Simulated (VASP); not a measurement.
# TaGa10O18 (a cell with a defect) in VASP: a series of runs

Aim: see how the results for TaGa10O18 (a cell with a defect) move with the level of theory and the settings. Levels: LDA, PBE. Tasks: single point.

All numbers are computed with VASP 6.6.1; they aren't measurements. Logs are shortened: lines on timing, memory, paths and dates and some standing lists are left out, and cuts for length are marked.

## (1) The cell of the first run

The cell holds a defect, 29 atoms: a = 9.250 Å, b = 5.877 Å, c = 6.416 Å, α = 103.29°, β = 103.90°, γ = 90.00°.

## (2) Single point, LDA, collinear spin

Contents of INCAR:

```
PREC = Accurate
ENCUT = 520
EDIFF = 1E-6
ISMEAR = -1
SIGMA = 0.01
LREAL = F
LASPH = T
NELM = 200
ALGO = Normal
ISIF = 2
LWAVE = F
LCHARG = F
ISPIN = 2
MAGMOM = 0 0 0 0 0 0 0 0 0 0 0 0 0.03 0.03 0 0.02 0.02 0.45 0.17 0.1 0.15 0.03 0.55 0.02 0.05 0.01 0.03 0.23 0.01
LORBIT = 11
NUPDOWN = 2.0
LMAXMIX = 4
NELECT = 248.0
NBANDS = 148
GGA_COMPAT = F
```

Contents of KPOINTS:

```
Automatic mesh
0
Gamma
  1 1 1
  0.25 0.25 0.25
```

Contents of POSCAR:

```
TaGa10O18
1.0
    0.0000000000      9.2496621786      0.0000000000
   -1.3977182419      0.0000000000      5.7085775531
    6.2279771498     -1.5416103631      0.0067278629
Ta Ga O
1 10 18
Direct
    0.1301516581      0.6997826263      0.6845445222
    0.2256632506      0.3080149879      0.3182966751
    0.3068830699      0.2254490734      0.8339955400
    0.0244979579      0.8016042130      0.1724184323
    0.5522595999      0.3176499146      0.3311359953
    0.6387460954      0.2078190229      0.8112718232
    0.3717015493      0.7913697438      0.2094136357
    0.7734319959      0.6735739536      0.6793160216
    0.8843572549      0.3117358760      0.3162554140
    0.9690075310      0.2106889494      0.8244137086
    0.6942390639      0.7835314588      0.1774249016
    0.1720910763      0.7450684382      0.0118768089
    0.1638646123      0.2554469483      0.9965783311
    0.2527115177      0.4262243707      0.6484169668
    0.0557865927      0.5786107415      0.3473886377
    0.0532217104      0.1143380018      0.3174386433
    0.2628863764      0.9213501751      0.6663639365
    0.4969885468      0.7456460255      0.0140774822
    0.5041498496      0.2478377413      0.9905486812
    0.6239121164      0.4308824409      0.6489422299
    0.3869121091      0.5334308174      0.3245224629
    0.3901575848      0.1043046751      0.3383718418
    0.6318606193      0.9119471959      0.6195685020
    0.8302368686      0.7469000530      0.0020822603
    0.8308738374      0.2549802565      0.9949652294
    0.9434472275      0.4357103922      0.6531888907
    0.7290205245      0.5532651448      0.3410351271
    0.7213496398      0.0986324125      0.3294528091
    0.9506128885      0.8881766422      0.6832920369
```

Potentials or basis: VASP PAW LDA potentials, release 64 (Ta_pv, Ga_d, O).

Launch:

```sh
$ cat potpaw_LDA.64/Ta_pv/POTCAR potpaw_LDA.64/Ga_d/POTCAR potpaw_LDA.64/O/POTCAR > POTCAR
$ mpirun -np 1 vasp_std > vasp.out
```

OUTCAR:

```text
PREC = Accurate
   ENCUT = 520
   EDIFF = 1E-6
   ISMEAR = -1
   LREAL = F
   LASPH = T
   NELM = 200
   ISIF = 2
   ISPIN = 2
   LORBIT = 11
   NUPDOWN = 2.0
   NELECT = 248.0

 ion  position               nearest neighbor table
   1  0.130  0.700  0.685-  17 1.83  14 1.97  29 2.00  12 2.00  15 2.06  26 2.26   2 3.18
   2  0.226  0.308  0.318-  22 1.93  13 1.96  16 1.96  21 1.98  14 2.02  15 2.24   1 3.18
   3  0.307  0.225  0.834-  19 1.85  14 1.85  17 1.85  13 1.86
   4  0.024  0.802  0.172-  16 1.85  24 1.85  12 1.89  15 1.89
   5  0.552  0.318  0.331-  20 1.94  22 1.97  21 1.99  28 2.03  19 2.06  27 2.12
   6  0.639  0.208  0.811-  20 1.84  25 1.86  19 1.87  23 1.88
   7  0.372  0.791  0.209-  21 1.82  22 1.82  18 1.88  12 1.95
   8  0.773  0.674  0.679-  20 1.93  24 1.95  23 1.96  29 2.06  27 2.06  26 2.12
   9  0.884  0.312  0.316-  16 1.95  25 1.95  28 1.99  27 2.03  26 2.05  15 2.17
  10  0.969  0.211  0.824-  25 1.85  13 1.86  26 1.89  29 1.89
  11  0.694  0.784  0.177-  18 1.86  24 1.86  28 1.87  27 1.88
  12  0.172  0.745  0.012-   4 1.89   7 1.95   1 2.00
  13  0.164  0.255  0.997-  10 1.86   3 1.86   2 1.96
  14  0.253  0.426  0.648-   3 1.85   1 1.97   2 2.02
  15  0.056  0.579  0.347-   4 1.89   1 2.06   9 2.17   2 2.24
  16  0.053  0.114  0.317-   4 1.85   9 1.95   2 1.96
  17  0.263  0.921  0.666-   1 1.83   3 1.85
  18  0.497  0.746  0.014-  11 1.86   7 1.88
  19  0.504  0.248  0.991-   3 1.85   6 1.87   5 2.06
  20  0.624  0.431  0.649-   6 1.84   8 1.93   5 1.94
  21  0.387  0.533  0.325-   7 1.82   2 1.98   5 1.99
  22  0.390  0.104  0.338-   7 1.82   2 1.93   5 1.97
  23  0.632  0.912  0.620-   6 1.88   8 1.96
  24  0.830  0.747  0.002-   4 1.85  11 1.86   8 1.95
  25  0.831  0.255  0.995-  10 1.85   6 1.86   9 1.95
  26  0.943  0.436  0.653-  10 1.89   9 2.05   8 2.12   1 2.26
  27  0.729  0.553  0.341-  11 1.88   9 2.03   8 2.06   5 2.12
  28  0.721  0.099  0.329-  11 1.87   9 1.99   5 2.03
  29  0.951  0.888  0.683-  10 1.89   1 2.00   8 2.06

  LATTYP: Found a triclinic cell.
 ALAT       =     5.8771995001
 B/A-ratio  =     1.6412011400
 C/A-ratio  =     2.7541529841
 COS(alpha) =     0.0064926566
 COS(beta)  =     0.5439765010
 COS(gamma) =     0.7621873503

  Lattice vectors:

 A1 = (   1.3977182419,   0.0000000000,  -5.7085775531)
 A2 = (   7.6256953917,  -1.5416103631,  -5.7018496902)
 A3 = (  -9.6605178158,  -6.1664414524, -11.4306108320)

Analysis of symmetry for initial positions (statically):
=====================================================================
 Subroutine PRICEL returns:
 Original cell was already a primitive cell.

 Routine SETGRP: Setting up the symmetry group for a
 triclinic supercell.

 Subroutine GETGRP returns: Found  1 space group operations
 (whereof  1 operations were pure point group operations)
 out of a pool of  2 trial point group operations.

The static configuration has the point symmetry C_1 .

Analysis of symmetry for dynamics (positions and initial velocities):
=====================================================================
 Subroutine PRICEL returns:
 Original cell was already a primitive cell.

 Routine SETGRP: Setting up the symmetry group for a
 triclinic supercell.

 Subroutine GETGRP returns: Found  1 space group operations
 (whereof  1 operations were pure point group operations)
 out of a pool of  2 trial point group operations.

The dynamic configuration has the point symmetry C_1 .

Analysis of structural, dynamic, and magnetic symmetry:
=====================================================================
 Subroutine PRICEL returns:
 Original cell was already a primitive cell.

 Routine SETGRP: Setting up the symmetry group for a
 triclinic supercell.

 Subroutine GETGRP returns: Found  1 space group operations
 (whereof  1 operations were pure point group operations)
 out of a pool of  2 trial point group operations.

The overall configuration has the point symmetry C_1 .

 Subroutine INISYM returns: Found  1 space group operations
 (whereof  1 operations are pure point group operations),
 and found     1 'primitive' translations

----------------------------------------------------------------------------------------

                                     Primitive cell

  volume of cell :     328.9392

  direct lattice vectors                    reciprocal lattice vectors
     0.000000000  9.249662179  0.000000000     0.026753887  0.108112056  0.006550563
    -1.397718242  0.000000000  5.708577553    -0.000189185  0.000000000  0.175128666
     6.227977150 -1.541610363  0.006727863     0.160523321  0.000000000  0.039303377

  length of vectors
     9.249662179  5.877199500  6.415941642     0.111565663  0.175128768  0.165264914

  position of ions in fractional coordinates (direct lattice)
     0.130151658  0.699782626  0.684544522
     0.225663251  0.308014988  0.318296675
     0.306883070  0.225449073  0.833995540
     0.024497958  0.801604213  0.172418432
     0.552259600  0.317649915  0.331135995
     0.638746095  0.207819023  0.811271823
[... 21 lines left out ...]
     0.721349640  0.098632413  0.329452809
     0.950612888  0.888176642  0.683292037

  ion indices of the primitive-cell ions
   primitive index   ion index
                 1           1
                 2           2
                 3           3
                 4           4
                 5           5
                 6           6
[... 21 lines left out ...]
                28          28
                29          29

----------------------------------------------------------------------------------------

 KPOINTS: Automatic mesh

Automatic generation of k-mesh.
 Grid dimensions read from file:
 generate k-points for:    1    1    1

 Generating k-lattice:

  Cartesian coordinates                     Fractional coordinates (reciprocal lattice)
     0.026753887  0.108112056  0.006550563     1.000000000  0.000000000 -0.000000000
    -0.000189185  0.000000000  0.175128666     0.000000000  1.000000000  0.000000000
     0.160523321  0.000000000  0.039303377     0.000000000 -0.000000000  1.000000000

  Length of vectors
     0.111565663  0.175128768  0.165264914

  Shift w.r.t. Gamma in fractional coordinates (k-lattice)
     0.250000000  0.250000000  0.250000000

 Subroutine IBZKPT returns following result:
 ===========================================

 Found      1 irreducible k-points:

 Following reciprocal coordinates:
            Coordinates               Weight
  0.250000  0.250000  0.250000      2.000000
   k-points           NKPTS =      1   k-points in BZ     NKDIM =      1   number of bands    NBANDS=    148
   number of dos      NEDOS =    301   number of ions     NIONS =     29
   total plane-waves  NPLWV = 161280
   dimension x,y,z NGX =    70 NGY =   48 NGZ =   48
   dimension x,y,z NGXF=   140 NGYF=   96 NGZF=   96
   ions per type =               1  10  18
   NGX,Y,Z   is equivalent  to a cutoff of  12.58, 13.58, 12.44 a.u.
   NGXF,Y,Z  is equivalent  to a cutoff of  25.16, 27.16, 24.87 a.u.
 SYSTEM =  unknown system
   PREC   = accura    normal or accurate (medium, high low for compatibility)
   ISTART =      0    job   : 0-new  1-cont  2-samecut
   ICHARG =      2    charge: 1-file 2-atom 10-const
   ISPIN  =      2    spin polarized calculation?
   LNONCOLLINEAR =      F non collinear calculations
   LSORBIT =      F    spin-orbit coupling
   LASPH  =      T    aspherical Exc in radial PAW
   ENCUT  =  520.0 eV  38.22 Ry    6.18 a.u.  17.20 10.93 11.93*2*pi/ulx,y,z
   NELM   =    200;   NELMIN=  2; NELMDL= -5     # of ELM steps
   EDIFF  = 0.1E-05   stopping-criterion for ELM
   LREAL  =      F    real-space projection
[... 7 lines left out ...]
   TEBEG  =    0.0;   TEEND  =   0.0 temperature during run
   PSTRESS=    0.0 pullay stress
   NELECT =     248.0000    total number of electrons
   NUPDOWN=       2.0000    fix difference up-down
   EMIN   =  10.00;   EMAX   =-10.00  energy-range for DOS
   EFERMI =   0.00;   METHOD = LEGACY
   ISMEAR =    -1;   SIGMA  =   0.01  broadening in eV -4-tet -1-fermi 0-gaus
   EFERMI_NEDOS =   21; number of points for ismear=-14 and -15
   IALGO  =     38    algorithm
   IMIX   =      4    mixing-type and parameters
     AMIX     =   0.40;   BMIX     =  1.00
     AMIX_MAG =   1.60;   BMIX_MAG =  1.00
  volume/ion in A,a.u.               =      11.34        76.54
  Fermi-wavevector in a.u.,A,eV,Ry     =   1.490002  2.815695 30.206374  2.220106
  Thomas-Fermi vector in A             =   2.602839
   LORBIT       =     11    0 simple, 1 ext, 2 COOP (PROOUT), +10 PAW based schemes
   GGA     = CA    functional components
   LHFCALC =     F    Hartree Fock is set to
   AEXX    =    0.0000 exact exchange contribution
   IVDW    =     0    specifies the selected vdW correction
   LEPSILON=     F    determine dielectric tensor
   LRPA    =     F    only Hartree local field effects (RPA)
 spin polarized calculation
  energy-cutoff  :      520.00
  volume of cell :      328.94
 maximum number of plane-waves:      8866
 NGX is ok and might be reduce to    70
   NGX = 35   NGY = 21   NGZ = 23

 number of electron     248.0000002 magnetization       1.9999936

 Free energy of the ion-electron system (eV)
  ---------------------------------------------------
  ext. energy  EPLUGINS =         0.00000000
  ---------------------------------------------------
  free energy    TOTEN  =      -209.58849370 eV

  energy without entropy =     -209.58801218  energy(sigma->0) =     -209.58825294

 E-fermi :   2.4851     XC(G=0): -11.6692

 val. band max:        2.4290104756   @ k =   0.2500   0.2500   0.2500
 cond. band min:       2.5412568782   @ k =   0.2500   0.2500   0.2500
 fundamental gap:      0.1122464026
 Fermi energy:         2.5446536692

 spin component 1

 k-point     1 :       0.2500    0.2500    0.2500
  band No.  band energies     occupation
      1     -31.4950      1.00000
      2     -31.4531      1.00000
      3     -31.4038      1.00000
      4     -15.5170      1.00000
      5     -15.3577      1.00000
      6     -15.1092      1.00000
[... 128 lines left out ...]
    135       9.0695      0.00000
    136       9.2709      0.00000
 Fermi energy:         2.4851345737

 spin component 2

 k-point     1 :       0.2500    0.2500    0.2500
  band No.  band energies     occupation
      1     -31.4964      1.00000
      2     -31.4548      1.00000
      3     -31.4057      1.00000
      4     -15.4578      1.00000
      5     -15.2516      1.00000
      6     -15.0480      1.00000
[... 128 lines left out ...]
    135       9.1213      0.00000
    136       9.3217      0.00000
 [bands above 136 left out]

------------------------ aborting loop because EDIFF is reached ----------------------------------------

  FORCE on cell =-STRESS in cart. coord.  units (eV):
  Direction    XX          YY          ZZ          XY          YZ          ZX
  --------------------------------------------------------------------------------------
  -------------------------------------------------------------------------------------
  Total      -25.6448670    -25.3089298    -23.8597677      1.0525438      0.0577952      0.5918639
  in kB     -124.9094776   -123.2732147   -116.2147231      5.1266672      0.2815054      2.8828149
  external PRESSURE =    -121.4658051 kB  Pullay stress =       0.0000000 kB

 VOLUME and BASIS-vectors are now :
 -----------------------------------------------------------------------------
  energy-cutoff  :      520.00
  volume of cell :      328.94
      direct lattice vectors                 reciprocal lattice vectors
     0.000000000  9.249662179  0.000000000     0.026753887  0.108112056  0.006550563
    -1.397718242  0.000000000  5.708577553    -0.000189185  0.000000000  0.175128666
     6.227977150 -1.541610363  0.006727863     0.160523321  0.000000000  0.039303377

 POSITION                                       TOTAL-FORCE (eV/Angst)
 -----------------------------------------------------------------------------------
      3.28523      0.14856      3.99937        -0.017638      0.008189     -0.021903
      1.55183      1.59662      1.76047         0.014376      0.016039     -0.021332
      4.87899      1.55287      1.29260        -0.047680     -0.004370     -0.036360
     -0.04660     -0.03920      4.57718        -0.017030      0.032223     -0.025783
      1.61832      4.59773      1.81556         0.008675      0.015615      0.005213
      4.76211      4.65752      1.19181        -0.047712      0.025974     -0.111296
[... 21 lines left out ...]
      1.91396      6.16435      0.56527        -0.172932      0.015615      0.094369
      3.01411      7.73948      5.07482         0.221729      0.093004     -0.025012
 -----------------------------------------------------------------------------------
    total drift:                               -0.000750     -0.000381      0.000940

  FREE ENERGIE OF THE ION-ELECTRON SYSTEM (eV)
  ---------------------------------------------------
  free  energy   TOTEN  =      -209.5884936988 eV

  energy  without entropy=     -209.5880121835  energy(sigma->0) =     -209.58825294

 total charge

# of ion       s       p       d       tot
------------------------------------------
    1        0.362   6.343   2.128   8.833
    2        0.660   0.709  10.234  11.604
    3        0.721   0.837  10.258  11.816
    4        0.729   0.817  10.241  11.787
    5        0.658   0.691  10.223  11.572
    6        0.730   0.837  10.242  11.809
[... 21 lines left out ...]
   28        1.553   3.395   0.000   4.947
   29        1.549   3.471   0.000   5.020
--------------------------------------------------
tot         35.261  76.086 104.490 215.836

 magnetization (x)

# of ion       s       p       d       tot
------------------------------------------
    1       -0.000   0.000  -0.004  -0.004
    2       -0.002  -0.002   0.002  -0.002
    3       -0.002  -0.002   0.003  -0.001
    4       -0.000  -0.000   0.000  -0.001
    5       -0.003  -0.004  -0.000  -0.008
    6       -0.007  -0.009   0.013  -0.003
[... 21 lines left out ...]
   28        0.005   0.200   0.000   0.205
   29       -0.000   0.009   0.000   0.009
--------------------------------------------------
tot         -0.010   1.628   0.036   1.653
```

It took 4.9 min on 1 thread of Oxide Virtual Turin-like, shared host; peak memory 0.35 GiB.

What came out:

* Free energy: -209.5885 eV
* Largest force: 0.544 eV/Å
* Net moment: 2.00 μB per cell
* Site moments: Ta -0.00; Ga -0.00, -0.01, +0.00 (each value once); O +0.00, +0.03, +0.02, +0.01, +0.39, +0.15, +0.09, +0.14, +0.48, +0.04, +0.20 (each value once) μB
* Valence electrons inside the program's atomic spheres: Ta 8.83; Ga 11.60, 11.82, 11.79, 11.57, 11.81, 11.59, 11.58, 11.77, 11.80 (each value once); O 5.04, 5.03, 5.02, 5.01, 4.88, 4.97, 5.00, 4.98, 4.85, 4.95 (each value once)

Forces in eV/Å, atoms in the order of the input:
```
Ta  -0.018  0.008 -0.022
Ga   0.014  0.016 -0.021
Ga  -0.048 -0.004 -0.036
Ga  -0.017  0.032 -0.026
Ga   0.009  0.016  0.005
Ga  -0.048  0.026 -0.111
Ga  -0.213  0.193 -0.042
Ga  -0.089 -0.123  0.099
Ga   0.001 -0.035  0.024
Ga   0.031  0.006 -0.016
Ga  -0.093 -0.212 -0.027
O    0.019 -0.061  0.050
O   -0.048  0.032 -0.011
O   -0.035 -0.208 -0.086
O    0.087 -0.004  0.029
O   -0.207  0.014  0.062
O    0.214 -0.309  0.122
O    0.536  0.013  0.093
O   -0.060 -0.058  0.035
O   -0.111  0.241 -0.169
O   -0.122 -0.023 -0.170
O   -0.193 -0.031  0.062
O    0.216  0.255  0.143
O    0.090  0.061  0.011
O   -0.037  0.016 -0.004
O   -0.024 -0.005 -0.001
O    0.097  0.038 -0.063
O   -0.173  0.016  0.094
O    0.222  0.093 -0.025
```

Caveat: the k points lie up to 1.10 Å⁻¹ apart, too coarse for converged energies, forces and pressures; the cell carries a net charge on a neutralising background, which shifts energy and pressure; the cell is charged against a uniform background, so pressure and absolute levels hang on convention; spin-orbit coupling is left out, which moves the levels of the heavy elements; the total moment is fixed, so each spin has its own Fermi level and the state may be an excited one.

(Continued in part 2 of 2.)
